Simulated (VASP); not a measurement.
# KLuS2 (R-3m) in VASP: single point with LDA

Aim: the single point of KLuS2 with LDA.

Everything below comes from runs of VASP 6.6.1. Logs are shortened: lines on timing, memory, paths and dates and some standing lists are left out, and cuts for length are marked.

## (1) The cell of the first run

It takes space group R-3m (No. 166, trigonal). The conventional cell has a = 3.949 Å, b = 3.949 Å, c = 21.871 Å, α = 90.00°, β = 90.00°, γ = 120.00°. Within 4.3 Å of K (site symmetry -3m) lie 6 S at 3.15 Å and 6 K at 3.95 Å and 6 Lu at 4.30 Å. Lu (site symmetry -3m) has 6 S at 2.71 Å within 3.6 Å. S (site symmetry 3m) has 3 Lu at 2.71 Å and 3 K at 3.15 Å and 9 S at 3.71 to 3.95 Å within 4.0 Å.

## (2) Single point, LDA

Input file INCAR:

```
SYSTEM = KLuS2
PREC = Accurate
ENCUT = 520
EDIFF = 1E-7
ISMEAR = 0
SIGMA = 0.01
LREAL = .False.
LASPH = .True.
NELM = 80
ALGO = Normal
ISIF = 2
LWAVE = .False.
LCHARG = .False.
GGA = CA
NBANDS = 31
```

Input file KPOINTS:

```
Automatic mesh
0
Gamma
  4 4 4
  0.5 0.5 0.5
```

Input file POSCAR:

```
KLuS2
1.0
    1.9745000000      1.1399780000      7.2903330000
   -1.9745000000      1.1399780000      7.2903330000
    0.0000000000     -2.2799560000      7.2903330000
K Lu S
1 1 2
Direct
    0.0000000000      0.0000000000      0.0000000000
    0.5000000000      0.5000000000      0.5000000000
    0.2336900000      0.2336900000      0.2336900000
    0.7663100000      0.7663100000      0.7663100000
```

Potentials or basis: VASP PAW PBE potentials, release 64 (K_sv, Lu, S).

Command:

```bash
> cat potpaw_PBE.64/K_sv/POTCAR potpaw_PBE.64/Lu/POTCAR potpaw_PBE.64/S/POTCAR > POTCAR
> mpirun -np 1 vasp_std > vasp.out
```

OUTCAR:

```text
SYSTEM = KLuS2
   PREC = Accurate
   ENCUT = 520
   EDIFF = 1E-7
   ISMEAR = 0
   LREAL = .False.
   LASPH = .True.
   NELM = 80
   ISIF = 2
   GGA = CA

 ion  position               nearest neighbor table
   1  0.000  0.000  0.000-   4 3.15   3 3.15   4 3.15   4 3.15   3 3.15   3 3.15
   2  0.500  0.500  0.500-   3 2.71   4 2.71   3 2.71   3 2.71   4 2.71   4 2.71
   3  0.234  0.234  0.234-   2 2.71   2 2.71   2 2.71   1 3.15   1 3.15   1 3.15
   4  0.766  0.766  0.766-   2 2.71   2 2.71   2 2.71   1 3.15   1 3.15   1 3.15

  LATTYP: Found a trigonal (rhomboedric) cell.
 ALAT       =     7.6385309675
 COS(alpha) =     0.8663636564

  Lattice vectors:

 A1 = (   1.9745000000,   1.1399780000,   7.2903330000)
 A2 = (  -1.9745000000,   1.1399780000,   7.2903330000)
 A3 = (   0.0000000000,  -2.2799560000,   7.2903330000)

Analysis of symmetry for initial positions (statically):
=====================================================================
 Subroutine PRICEL returns:
 Original cell was already a primitive cell.

 Routine SETGRP: Setting up the symmetry group for a
 trigonal (rhombohedral) supercell.

 Subroutine GETGRP returns: Found 12 space group operations
 (whereof 12 operations were pure point group operations)
 out of a pool of 12 trial point group operations.

The static configuration has the point symmetry D_3d.

Analysis of symmetry for dynamics (positions and initial velocities):
=====================================================================
 Subroutine PRICEL returns:
 Original cell was already a primitive cell.

 Routine SETGRP: Setting up the symmetry group for a
 trigonal (rhombohedral) supercell.

 Subroutine GETGRP returns: Found 12 space group operations
 (whereof 12 operations were pure point group operations)
 out of a pool of 12 trial point group operations.

The dynamic configuration has the point symmetry D_3d.

 Subroutine INISYM returns: Found 12 space group operations
 (whereof 12 operations are pure point group operations),
 and found     1 'primitive' translations

----------------------------------------------------------------------------------------

                                     Primitive cell

  volume of cell :      98.4583

  direct lattice vectors                    reciprocal lattice vectors
     1.974500000  1.139978000  7.290333000     0.253228665  0.146201652  0.045722649
    -1.974500000  1.139978000  7.290333000    -0.253228665  0.146201652  0.045722649
     0.000000000 -2.279956000  7.290333000     0.000000000 -0.292403304  0.045722649

  length of vectors
     7.638530967  7.638530967  7.638530920     0.295956484  0.295956484  0.295956505

  position of ions in fractional coordinates (direct lattice)
     0.000000000  0.000000000  0.000000000
     0.500000000  0.500000000  0.500000000
     0.233690000  0.233690000  0.233690000
     0.766310000  0.766310000  0.766310000

  ion indices of the primitive-cell ions
   primitive index   ion index
                 1           1
                 2           2
                 3           3
                 4           4

----------------------------------------------------------------------------------------

 KPOINTS: Automatic mesh

Automatic generation of k-mesh.
 Grid dimensions read from file:
 generate k-points for:    4    4    4

 Generating k-lattice:

  Cartesian coordinates                     Fractional coordinates (reciprocal lattice)
     0.063307166  0.036550413  0.011430662     0.250000000 -0.000000000  0.000000000
    -0.063307166  0.036550413  0.011430662    -0.000000000  0.250000000  0.000000000
     0.000000000 -0.073100826  0.011430662     0.000000000  0.000000000  0.250000000

  Length of vectors
     0.073989121  0.073989121  0.073989126

  Shift w.r.t. Gamma in fractional coordinates (k-lattice)
     0.500000000  0.500000000  0.500000000

 Subroutine IBZKPT returns following result:
 ===========================================

 Found     10 irreducible k-points:

 Following reciprocal coordinates:
            Coordinates               Weight
  0.125000  0.125000  0.125000      2.000000
  0.375000  0.125000  0.125000      6.000000
 -0.375000  0.125000  0.125000      6.000000
 -0.125000  0.125000  0.125000      6.000000
  0.375000  0.375000  0.125000      6.000000
 -0.375000  0.375000  0.125000     12.000000
 -0.125000  0.375000  0.125000     12.000000
 -0.375000 -0.375000  0.125000      6.000000
  0.375000  0.375000  0.375000      2.000000
 -0.375000  0.375000  0.375000      6.000000
   k-points           NKPTS =     10   k-points in BZ     NKDIM =     10   number of bands    NBANDS=     31
   number of dos      NEDOS =    301   number of ions     NIONS =      4
   total plane-waves  NPLWV = 216000
   dimension x,y,z NGX =    60 NGY =   60 NGZ =   60
   dimension x,y,z NGXF=   120 NGYF=  120 NGZF=  120
   ions per type =               1   1   2
   NGX,Y,Z   is equivalent  to a cutoff of  13.06, 13.06, 13.06 a.u.
   NGXF,Y,Z  is equivalent  to a cutoff of  26.12, 26.12, 26.12 a.u.
 SYSTEM =  KLuS2
   PREC   = accura    normal or accurate (medium, high low for compatibility)
   ISTART =      0    job   : 0-new  1-cont  2-samecut
   ICHARG =      2    charge: 1-file 2-atom 10-const
   ISPIN  =      1    spin polarized calculation?
   LNONCOLLINEAR =      F non collinear calculations
   LSORBIT =      F    spin-orbit coupling
   LASPH  =      T    aspherical Exc in radial PAW
   ENCUT  =  520.0 eV  38.22 Ry    6.18 a.u.  14.20 14.20 14.20*2*pi/ulx,y,z
   NELM   =     80;   NELMIN=  2; NELMDL= -5     # of ELM steps
   EDIFF  = 0.1E-06   stopping-criterion for ELM
   LREAL  =      F    real-space projection
   EDIFFG = 0.1E-05   stopping-criterion for IOM
   NSW    =      0    number of steps for IOM
   IBRION =     -1    ionic relax: 0-MD 1-quasi-New 2-CG
   NFREE  =      0    steps in history (QN), initial steepest desc. (CG)
   ISIF   =      2    stress and relaxation
   ISYM   =      2    0-nonsym 1-usesym 2-fastsym
   POTIM  = 0.5000    time-step for ionic-motion
   TEBEG  =    0.0;   TEEND  =   0.0 temperature during run
   PSTRESS=    0.0 pullay stress
   NELECT =      46.0000    total number of electrons
   NUPDOWN=      -1.0000    fix difference up-down
   EMIN   =  10.00;   EMAX   =-10.00  energy-range for DOS
   EFERMI =   0.00;   METHOD = LEGACY
   ISMEAR =     0;   SIGMA  =   0.01  broadening in eV -4-tet -1-fermi 0-gaus
   EFERMI_NEDOS =   21; number of points for ismear=-14 and -15
   IALGO  =     38    algorithm
   IMIX   =      4    mixing-type and parameters
     AMIX     =   0.40;   BMIX     =  1.00
     AMIX_MAG =   1.60;   BMIX_MAG =  1.00
  volume/ion in A,a.u.               =      24.61       166.11
  Fermi-wavevector in a.u.,A,eV,Ry     =   1.270311  2.400540 21.955583  1.613690
  Thomas-Fermi vector in A             =   2.403305
   LORBIT       =      0    0 simple, 1 ext, 2 COOP (PROOUT), +10 PAW based schemes
   GGA     = CA    functional components
   LHFCALC =     F    Hartree Fock is set to
   AEXX    =    0.0000 exact exchange contribution
   IVDW    =     0    specifies the selected vdW correction
   LEPSILON=     F    determine dielectric tensor
   LRPA    =     F    only Hartree local field effects (RPA)
 non-spin polarized calculation
 Gauss-broadening in eV      SIGMA  =   0.01
  energy-cutoff  :      520.00
  volume of cell :       98.46
 maximum number of plane-waves:      2673
 NGX is ok and might be reduce to    60
   NGX = 29   NGY = 29   NGZ = 29

 number of electron      46.0000005 magnetization

 Free energy of the ion-electron system (eV)
  ---------------------------------------------------
  ext. energy  EPLUGINS =         0.00000000
  ---------------------------------------------------
  free energy    TOTEN  =       -23.40378446 eV

  energy without entropy =      -23.40378446  energy(sigma->0) =      -23.40378446

 E-fermi :   1.6565     XC(G=0):  -9.7479

 val. band max:        1.5249593124   @ k =   0.1250   0.1250   0.1250
 cond. band min:       3.6514600193   @ k =  -0.3750  -0.3750   0.1250
 fundamental gap:      2.1265007069
 Fermi energy:         1.6564851509

 k-point     1 :       0.1250    0.1250    0.1250
  band No.  band energies     occupation
      1     -53.2532      2.00000
      2     -27.1865      2.00000
      3     -24.1799      2.00000
      4     -24.0709      2.00000
      5     -24.0709      2.00000
      6     -11.1867      2.00000
[... 23 lines left out ...]
     30       7.1839      0.00000
     31       8.1661      0.00000

 k-point     2 :       0.3750    0.1250    0.1250
  band No.  band energies     occupation
      1     -53.2516      2.00000
      2     -27.1712      2.00000
      3     -24.1662      2.00000
      4     -24.1382      2.00000
      5     -24.0857      2.00000
      6     -11.0804      2.00000
[... 23 lines left out ...]
     30       7.5867      0.00000
     31       8.2291      0.00000

 k-point     3 :      -0.3750    0.1250    0.1250
  band No.  band energies     occupation
      1     -53.2499      2.00000
      2     -27.1559      2.00000
      3     -24.2051      2.00000
      4     -24.1513      2.00000
      5     -24.1005      2.00000
      6     -11.2683      2.00000
[... 23 lines left out ...]
     30       8.2741      0.00000
     31       8.6356      0.00000

 k-point     4 :      -0.1250    0.1250    0.1250
  band No.  band energies     occupation
      1     -53.2516      2.00000
      2     -27.1712      2.00000
      3     -24.1662      2.00000
      4     -24.1382      2.00000
      5     -24.0857      2.00000
      6     -11.0962      2.00000
[... 23 lines left out ...]
     30       7.7076      0.00000
     31       8.7887      0.00000

 k-point     5 :       0.3750    0.3750    0.1250
  band No.  band energies     occupation
      1     -53.2516      2.00000
      2     -27.1712      2.00000
      3     -24.1662      2.00000
      4     -24.1382      2.00000
      5     -24.0857      2.00000
      6     -11.1129      2.00000
[... 23 lines left out ...]
     30       7.7973      0.00000
     31       8.2849      0.00000

 k-point     6 :      -0.3750    0.3750    0.1250
  band No.  band energies     occupation
      1     -53.2499      2.00000
      2     -27.1559      2.00000
      3     -24.1788      2.00000
      4     -24.1522      2.00000
      5     -24.1264      2.00000
      6     -11.1761      2.00000
[... 23 lines left out ...]
     30       8.7321      0.00000
     31       8.9850      0.00000

 k-point     7 :      -0.1250    0.3750    0.1250
  band No.  band energies     occupation
      1     -53.2499      2.00000
      2     -27.1559      2.00000
      3     -24.1788      2.00000
      4     -24.1523      2.00000
      5     -24.1264      2.00000
      6     -11.1785      2.00000
[... 23 lines left out ...]
     30       8.3074      0.00000
     31       8.5953      0.00000

 k-point     8 :      -0.3750   -0.3750    0.1250
  band No.  band energies     occupation
      1     -53.2499      2.00000
      2     -27.1559      2.00000
      3     -24.2052      2.00000
      4     -24.1513      2.00000
      5     -24.1005      2.00000
      6     -11.2597      2.00000
[... 23 lines left out ...]
     30       8.0375      0.00000
     31       8.8128      0.00000

 k-point     9 :       0.3750    0.3750    0.3750
  band No.  band energies     occupation
      1     -53.2532      2.00000
      2     -27.1865      2.00000
      3     -24.1797      2.00000
      4     -24.0709      2.00000
      5     -24.0709      2.00000
      6     -11.2744      2.00000
[... 23 lines left out ...]
     30       7.6563      0.00000
     31       7.7823      0.00000

 k-point    10 :      -0.3750    0.3750    0.3750
  band No.  band energies     occupation
      1     -53.2516      2.00000
      2     -27.1712      2.00000
      3     -24.1661      2.00000
      4     -24.1382      2.00000
      5     -24.0857      2.00000
      6     -11.1042      2.00000
[... 23 lines left out ...]
     30       7.8733      0.00000
     31       8.4502      0.00000

------------------------ aborting loop because EDIFF is reached ----------------------------------------

  FORCE on cell =-STRESS in cart. coord.  units (eV):
  Direction    XX          YY          ZZ          XY          YZ          ZX
  --------------------------------------------------------------------------------------
  -------------------------------------------------------------------------------------
  Total       -2.0689240     -2.0689236     -2.2048901      0.0000000     -0.0000000     -0.0000000
  in kB      -33.6668817    -33.6668754    -35.8794116      0.0000000     -0.0000000     -0.0000000
  external PRESSURE =     -34.4043896 kB  Pullay stress =       0.0000000 kB

 VOLUME and BASIS-vectors are now :
 -----------------------------------------------------------------------------
  energy-cutoff  :      520.00
  volume of cell :       98.46
      direct lattice vectors                 reciprocal lattice vectors
     1.974500000  1.139978000  7.290333000     0.253228665  0.146201652  0.045722649
    -1.974500000  1.139978000  7.290333000    -0.253228665  0.146201652  0.045722649
     0.000000000 -2.279956000  7.290333000     0.000000000 -0.292403304  0.045722649

 POSITION                                       TOTAL-FORCE (eV/Angst)
 -----------------------------------------------------------------------------------
      0.00000      0.00000      0.00000        -0.000000      0.000000     -0.000000
      0.00000      0.00000     10.93550         0.000000      0.000000     -0.000000
      0.00000      0.00000      5.11103        -0.000000     -0.000000     -0.252555
      0.00000      0.00000     16.75997        -0.000000     -0.000000      0.252555
 -----------------------------------------------------------------------------------
    total drift:                                0.000000      0.000000     -0.000000

  FREE ENERGIE OF THE ION-ELECTRON SYSTEM (eV)
  ---------------------------------------------------
  free  energy   TOTEN  =       -23.4037844618 eV

  energy  without entropy=      -23.4037844618  energy(sigma->0) =      -23.40378446
```

It took 2 min on 1 thread of Intel Xeon Platinum 8259CL at 2.50GHz (Skylake/Cascade Lake), shared host; peak memory 0.38 GiB.

Results:

* Free energy: -23.4038 eV
* Pressure: -3.4 GPa
* Largest force: 0.253 eV/Å
* Band gap on the k mesh: 2.13 eV (least direct gap 2.96 eV)

Forces in eV/Å, atoms in the order of the input:
```
K    0.000  0.000  0.000
Lu   0.000  0.000  0.000
S    0.000  0.000 -0.253
S    0.000  0.000  0.253
```

Caveat: the cell stands under tension; the PAW data sets were made with another functional, which shifts forces and pressure a little; spin-orbit coupling is left out, which moves the levels of the heavy elements; a shifted mesh leaves out Γ, where band edges can lie. A k mesh can miss the band edges.
